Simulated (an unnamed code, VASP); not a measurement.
# P2S5 (P-1): VASP beside the unnamed code, part 2 of 3

One calculation is typed for both programs; each brings its own data sets. How far apart do they land? Of the first pair: The structure shown is the start of the unnamed-code relaxation below; VASP solves that cell, so the two are compared at the walk's first step.

VASP 6.6.1 and the unnamed code.

So far: Set-up; the unnamed code: relaxation, PBE.

## (3) VASP: single point, PBE, start cell, pair 1

Level of this step: PBE; plane waves and PAW (P, S) (VASP).

The same cell, functional, mesh and smearing now go to VASP, with its own data sets.

Lines of VASP's logs that name or quote its potential files are left out.

Contents of INCAR:

```
SYSTEM = P2S5
PREC = Accurate
ENCUT = 400
EDIFF = 1E-06
NELM = 120
ISMEAR = -1
SIGMA = 0.01
LREAL = .FALSE.
ALGO = Normal
GGA = PE
NBANDS = 100
LORBIT = 11
LWAVE = .FALSE.
LCHARG = .FALSE.
ISIF = 2
LASPH = .TRUE.
GGA_COMPAT = .FALSE.
EFERMI = MIDGAP
KPAR = 4
```

Contents of POSCAR:

```
P2S5
1.0
    9.3209010000      0.0000000000      0.0000000000
   -3.1006090000      8.9385040000      0.0000000000
   -1.8186040000     -1.0826040000      9.2224360000
P S
8 20
Direct
    0.2584225001      0.0901979917      0.8139011211
    0.7415774999      0.9098020084      0.1860988789
    0.9163345381      0.1627651756      0.7180586561
    0.0836654619      0.8372348244      0.2819413439
    0.2640397282      0.4328010125      0.7042192540
    0.7359602718      0.5671989875      0.2957807460
    0.1797779529      0.3420318841      0.0340312473
    0.8202220471      0.6579681159      0.9659687527
    0.3477016926      0.9359270003      0.8089349712
    0.6522983074      0.0640729997      0.1910650288
    0.0205225319      0.9969475031      0.7158122865
    0.9794774681      0.0030524969      0.2841877135
    0.3682258086      0.2665992166      0.7011429518
    0.6317741914      0.7334007834      0.2988570482
    0.2848014032      0.1766734924      0.0298934034
    0.7151985968      0.8233265076      0.9701065966
    0.7002727572      0.0760226508      0.6299364940
    0.2997272428      0.9239773492      0.3700635060
    0.0264980592      0.3375856484      0.6042418728
    0.9735019408      0.6624143516      0.3957581272
    0.9424967614      0.2475939642      0.9341722729
    0.0575032386      0.7524060358      0.0658277271
    0.3622158062      0.5940848316      0.6030207203
    0.6377841938      0.4059151684      0.3969792797
    0.2872315459      0.5175466978      0.9197026144
    0.7127684542      0.4824533022      0.0802973856
    0.2027072365      0.4194501669      0.2300287039
    0.7972927635      0.5805498331      0.7699712961
```

Contents of KPOINTS:

```
Automatic mesh
0
Gamma
3 3 3
0 0 0
```

PAW data sets: P and S (PBE family, release 64).

Started as:

```bash
$ mpirun -np 4 vasp_std
```

Numbers of over 12 decimals in the logs are rounded to 6 here.

Log:

```text
[banner, memory and clock lines left out]
running    4 mpi-ranks, on    1 nodes
 distrk:  each k-point on    1 cores,    4 groups
 distr:  one band on    1 cores,    1 groups

 POSCAR found type information on POSCAR P S
 POSCAR found :  2 types and      28 ions
|                                                                             |
|               ----> ADVICE to this user running VASP <----                  |
|                                                                             |
|     You have a (more or less) 'large supercell' and for larger cells it     |
|     might be more efficient to use real-space projection operators.         |
|     Therefore, try LREAL= Auto in the INCAR file.                           |
|     Mind: For very accurate calculation, you might also keep the            |
|     reciprocal projection scheme (i.e. LREAL=.FALSE.).                      |
|                                                                             |

 LDA part: xc-table for (Slater+PW92), standard interpolation
 POSCAR, INCAR and KPOINTS ok, starting setup
 FFT: planning ... GRIDC
 FFT: planning ... GRID_SOFT
 FFT: planning ... GRID
 WAVECAR not read
 entering main loop
       N       E                     dE             d eps       ncg     rms          rms(c)
DAV:   1     0.907417833964E+03    0.90742E+03   -0.57477E+04  2816   0.109E+03
DAV:   2    -0.445302381030E+02   -0.95195E+03   -0.92107E+03  3596   0.227E+02
DAV:   3    -0.132074319780E+03   -0.87544E+02   -0.86599E+02  3256   0.764E+01
DAV:   4    -0.134938470741E+03   -0.28642E+01   -0.28441E+01  3848   0.148E+01
DAV:   5    -0.135006094075E+03   -0.67623E-01   -0.67457E-01  3480   0.235E+00    0.477E+01
DAV:   6    -0.130562269354E+03    0.44438E+01   -0.73489E+00  3176   0.819E+00    0.323E+01
DAV:   7    -0.130358185075E+03    0.20408E+00   -0.80110E+00  3352   0.679E+00    0.450E+00
DAV:   8    -0.130207151754E+03    0.15103E+00   -0.12900E+00  3224   0.320E+00    0.566E+00
DAV:   9    -0.130214023904E+03   -0.68721E-02   -0.94856E-02  3352   0.852E-01    0.394E+00
DAV:  10    -0.130210182064E+03    0.38418E-02   -0.23513E-02  3336   0.406E-01    0.293E+00
DAV:  11    -0.130206358959E+03    0.38231E-02   -0.16937E-02  3256   0.357E-01    0.980E-01
DAV:  12    -0.130206002832E+03    0.35613E-03   -0.23987E-03  3184   0.134E-01    0.505E-01
DAV:  13    -0.130205471373E+03    0.53146E-03   -0.10939E-03  3336   0.730E-02    0.217E-01
DAV:  14    -0.130205409357E+03    0.62016E-04   -0.26988E-04  3312   0.427E-02    0.792E-02
DAV:  15    -0.130205400087E+03    0.92701E-05   -0.78025E-05  3560   0.205E-02    0.456E-02
DAV:  16    -0.130205400558E+03   -0.47074E-06   -0.11950E-05  3304   0.109E-02    0.113E-02
DAV:  17    -0.130205400381E+03    0.17674E-06   -0.45348E-06  2896   0.578E-03
   1 F= -.13020540E+03 E0= -.13020540E+03  d E =0.000000E+00
```

Hardware: 4 MPI ranks of Intel Xeon 6975P-C (Granite Rapids), shared host.

Parts of OUTCAR (step 3):

```text
ion  position               nearest neighbor table
   1  0.258  0.090  0.814-   9 1.91  11 2.10  15 2.10  13 2.11
   2  0.742  0.910  0.186-  10 1.91  12 2.10  16 2.10  14 2.11
   3  0.916  0.163  0.718-  17 1.91  11 2.10  21 2.10  19 2.10
   4  0.084  0.837  0.282-  18 1.91  12 2.10  22 2.10  20 2.10
   5  0.264  0.433  0.704-  23 1.91  25 2.10  19 2.10  13 2.10
   6  0.736  0.567  0.296-  24 1.91  26 2.10  20 2.10  14 2.10
   7  0.180  0.342  0.034-  27 1.91  21 2.10  25 2.10  15 2.10
   8  0.820  0.658  0.966-  28 1.91  22 2.10  26 2.10  16 2.10
   9  0.348  0.936  0.809-   1 1.91
  10  0.652  0.064  0.191-   2 1.91
  11  0.021  0.997  0.716-   3 2.10   1 2.10
  12  0.979  0.003  0.284-   4 2.10   2 2.10
  13  0.368  0.267  0.701-   5 2.10   1 2.11
  14  0.632  0.733  0.299-   6 2.10   2 2.11
  15  0.285  0.177  0.030-   7 2.10   1 2.10
  16  0.715  0.823  0.970-   8 2.10   2 2.10
  17  0.700  0.076  0.630-   3 1.91
  18  0.300  0.924  0.370-   4 1.91
  19  0.026  0.338  0.604-   5 2.10   3 2.10
  20  0.974  0.662  0.396-   6 2.10   4 2.10
  21  0.942  0.248  0.934-   7 2.10   3 2.10
  22  0.058  0.752  0.066-   8 2.10   4 2.10
  23  0.362  0.594  0.603-   5 1.91
  24  0.638  0.406  0.397-   6 1.91
  25  0.287  0.518  0.920-   5 2.10   7 2.10
  26  0.713  0.482  0.080-   6 2.10   8 2.10
  27  0.203  0.419  0.230-   7 1.91
  28  0.797  0.581  0.770-   8 1.91

  LATTYP: Found a triclinic cell.
 ALAT       =    11.9377475878
 B/A-ratio  =     1.4458094919
 C/A-ratio  =     2.0301263164
 COS(alpha) =     0.0171405347
 COS(beta)  =     0.5157542297
 COS(gamma) =     0.8515172995

 Subroutine GETGRP returns: Found  2 space group operations
 (whereof  2 operations were pure point group operations)

The static configuration has the point symmetry S_2 .

 Found     14 irreducible k-points:

   k-points           NKPTS =     14   k-points in BZ     NKDIM =     14   number of bands    NBANDS=    100

   dimension x,y,z NGX =    64 NGY =   64 NGZ =   64
   dimension x,y,z NGXF=   128 NGYF=  128 NGZF=  128

   ENCUT  =  400.0 eV  29.40 Ry    5.42 a.u.  15.20 15.43 15.43*2*pi/ulx,y,z

   NELECT =     160.0000    total number of electrons

 k-points in reciprocal lattice and weights: Automatic mesh
   0.00000000  0.00000000  0.00000000       0.037
   0.33333333 -0.00000000 -0.00000000       0.074
   0.00000000  0.33333333 -0.00000000       0.074
   0.33333333  0.33333333 -0.00000000       0.074
  -0.33333333  0.33333333  0.00000000       0.074
   0.00000000  0.00000000  0.33333333       0.074
   0.33333333 -0.00000000  0.33333333       0.074
  -0.33333333  0.00000000  0.33333333       0.074
   0.00000000  0.33333333  0.33333333       0.074
[...]
0.33333333 -0.33333333  0.33333333       0.074
  -0.33333333 -0.33333333  0.33333333       0.074

 average (electrostatic) potential at core
       1 -88.7163       2 -88.7163       3 -88.7255       4 -88.7255       5 -88.7483
       6 -88.7483       7 -88.7176       8 -88.7176       9 -88.9701      10 -88.9701
      11 -90.3067      12 -90.3067      13 -90.3107      14 -90.3107      15 -90.3108
      16 -90.3108      17 -88.9895      18 -88.9895      19 -90.3200      20 -90.3200
      21 -90.3067      22 -90.3067      23 -89.0054      24 -89.0054      25 -90.3207
      26 -90.3207      27 -88.9729      28 -88.9729

 E-fermi :   2.4552

 k-point     1 :       0.0000    0.0000    0.0000
  band No.  band energies     occupation
    ...
     76       0.8496      2.00000
     77       0.9452      2.00000
     78       0.9490      2.00000
     79       1.0097      2.00000
     80       1.0164      2.00000
     81       3.7537      0.00000
     82       3.8674      0.00000
     83       3.9096      0.00000
     84       3.9183      0.00000
     85       3.9818      0.00000
    ...

 k-point     2 :       0.3333   -0.0000   -0.0000
  band No.  band energies     occupation
    ...
     76       0.8046      2.00000
     77       0.8483      2.00000
     78       0.8966      2.00000
     79       1.0610      2.00000
     80       1.0957      2.00000
     81       3.7786      0.00000
     82       3.8537      0.00000
     83       3.8784      0.00000
     84       3.9678      0.00000
     85       4.0373      0.00000
    ...

 k-point     3 :       0.0000    0.3333   -0.0000
  band No.  band energies     occupation
    ...
     76       0.8681      2.00000
     77       0.9000      2.00000
     78       0.9565      2.00000
     79       1.0081      2.00000
     80       1.0460      2.00000
     81       3.8251      0.00000
     82       3.8921      0.00000
     83       3.9277      0.00000
     84       3.9600      0.00000
     85       4.0298      0.00000
    ...

  Total        8.3582397      8.3736585      8.1341310      0.0671510     -0.0916627      0.1261735
  in kB       17.4283801     17.4605309     16.9610745      0.1400214     -0.1911327      0.2630936
  external PRESSURE =      17.2833285 kB  Pullay stress =       0.0000000 kB

  energy-cutoff  :      400.00
  volume of cell :      768.37
      direct lattice vectors                 reciprocal lattice vectors
     9.320901000  0.000000000  0.000000000     0.107285766  0.037215535  0.025524711
    -3.100609000  8.938504000  0.000000000     0.000000000  0.111875544  0.013132855
    -1.818604000 -1.082604000  9.222436000     0.000000000  0.000000000  0.108431221

 POSITION                                       TOTAL-FORCE (eV/Angst)
 -----------------------------------------------------------------------------------
      0.64890     -0.07490      7.50615        -0.166991      0.174934      0.004021
      3.75279      7.93080      1.71629         0.166991     -0.174934     -0.004021
      6.73053      0.67750      6.62225         0.185925      0.083707      0.102742
     -2.32884      7.17840      2.60019        -0.185925     -0.083707     -0.102742
     -0.16155      3.10620      6.49462        -0.078717     -0.195320      0.122108
      4.56324      4.74970      2.72782         0.078717      0.195320     -0.122108
      0.55330      3.02041      0.31385         0.043441     -0.048345     -0.190143
      3.84839      4.83549      8.90858        -0.043441      0.048345      0.190143
     -1.13218      7.49003      7.46035         0.306683     -0.290255     -0.017473
      5.53387      0.36587      1.76208        -0.306683      0.290255      0.017473
     -4.20164      8.13628      6.60153        -0.029728     -0.230765     -0.095611
      8.60332     -0.28038      2.62090         0.029728      0.230765      0.095611
      1.33048      1.62394      6.46625         0.210966      0.013412     -0.100040
      3.07121      6.23196      2.75619        -0.210966     -0.013412      0.100040
      2.05245      1.54683      0.27569         0.103070     -0.093854      0.177283
      2.34924      6.30907      8.94675        -0.103070      0.093854     -0.177283
      5.14585     -0.00244      5.80955        -0.361999     -0.152178     -0.179015
     -0.74416      7.85834      3.41289         0.361999      0.152178      0.179015
     -1.89861      2.36336      5.57258        -0.105820      0.094278     -0.186713
      6.30030      5.49254      3.64985         0.105820     -0.094278      0.186713
      6.31834      1.20178      8.61534        -0.206141     -0.019587      0.101690
     -1.91665      6.65412      0.60709         0.206141      0.019587     -0.101690
      0.43750      4.65740      5.56132         0.127622      0.351750     -0.222635
      3.96419      3.19850      3.66112        -0.127622     -0.351750      0.222635
     -0.60003      3.63042      8.48190         0.025163      0.215577      0.084065
      5.00172      4.22548      0.74054        -0.025163     -0.215577     -0.084065
      0.17053      3.50023      2.12142        -0.067299      0.104368      0.375429
      4.23116      4.35567      7.10101         0.067299     -0.104368     -0.375429
 -----------------------------------------------------------------------------------
    total drift:                               -0.000001     -0.000000     -0.000000

  FREE ENERGIE OF THE ION-ELECTRON SYSTEM (eV)
  ---------------------------------------------------
  free  energy   TOTEN  =      -130.2054003808 eV

  energy  without entropy=     -130.2054003808  energy(sigma->0) =     -130.20540038

 total charge
# of ion       s       p       d       tot
------------------------------------------
    1        0.982   1.406   0.000   2.389
    2        0.982   1.406   0.000   2.389
    3        0.982   1.408   0.000   2.390
    4        0.982   1.408   0.000   2.390
    5        0.982   1.406   0.000   2.388
    6        0.982   1.406   0.000   2.388
    7        0.983   1.407   0.000   2.390
    8        0.983   1.407   0.000   2.390
    9        1.367   2.370   0.000   3.737
   10        1.367   2.370   0.000   3.737
   11        1.373   2.342   0.000   3.715
   12        1.373   2.342   0.000   3.715
   13        1.372   2.338   0.000   3.711
   14        1.372   2.338   0.000   3.711
   15        1.372   2.340   0.000   3.712
   16        1.372   2.340   0.000   3.712
   17        1.365   2.372   0.000   3.738
   18        1.365   2.372   0.000   3.738
   19        1.372   2.341   0.000   3.713
   20        1.372   2.341   0.000   3.713
   21        1.373   2.342   0.000   3.714
   22        1.373   2.342   0.000   3.714
   23        1.366   2.371   0.000   3.737
   24        1.366   2.371   0.000   3.737
   25        1.371   2.344   0.000   3.715
   26        1.371   2.344   0.000   3.715
   27        1.368   2.367   0.000   3.735
   28        1.368   2.367   0.000   3.735
--------------------------------------------------
tot         35.256  58.308   0.000  93.564

[... 3 further parts left out ...]
```

The run ends at a pressure of 1.73 GPa, with forces up to 0.44 eV/Å.

## (4) Comparison

Known differences besides the potentials themselves: the cutoff is 420 eV in the unnamed code and 400 eV in VASP. Total energies have different zeros and are not compared.

Forces on 7 of the 28 atoms, those with the largest forces and the largest differences (eV/Å; atoms numbered as in POSCAR):

```tsv
atom	unnamed code x, y, z	VASP x, y, z
S9	0.407, -0.393, -0.021	0.307, -0.290, -0.017
S10	-0.407, 0.393, 0.021	-0.307, 0.290, 0.017
S17	-0.481, -0.202, -0.241	-0.362, -0.152, -0.179
S18	0.481, 0.202, 0.241	0.362, 0.152, 0.179
S23	0.174, 0.468, -0.294	0.128, 0.352, -0.223
S24	-0.174, -0.468, 0.294	-0.128, -0.352, 0.223
S28	0.095, -0.139, -0.507	0.067, -0.104, -0.375
```

The forces differ by 61 meV/Å r.m.s., which is 35.2 % of the r.m.s. force of 0.173 eV/Å (both taken over all components).

## (5) the unnamed code: relaxation, PBE

This run makes the geometry at which the two programs are then compared. The cell compared in this pair holds 972.11 Å³, against 768.37 Å³ for the pair before.

The structure compared here is the end of the unnamed-code relaxation.

This is the run of step 2 again, met here at its other cell.

(Continued in part 3 of 3.)

[Lines on the potential files, build, host, timing and source positions are cut from VASP's logs without a mark.]

[Logs are printed without paths, hosts, clocks, repeated set-up lines and the standing remarks that a program may print on its own settings, such as how far it seeks lower states.]

[Hosts, paths, dates, database ids (printed as entryN), source tags and the programs' standing remarks are cut or masked in the printed files.]

[VASP runs that did not converge can be left out without a line of their own.]
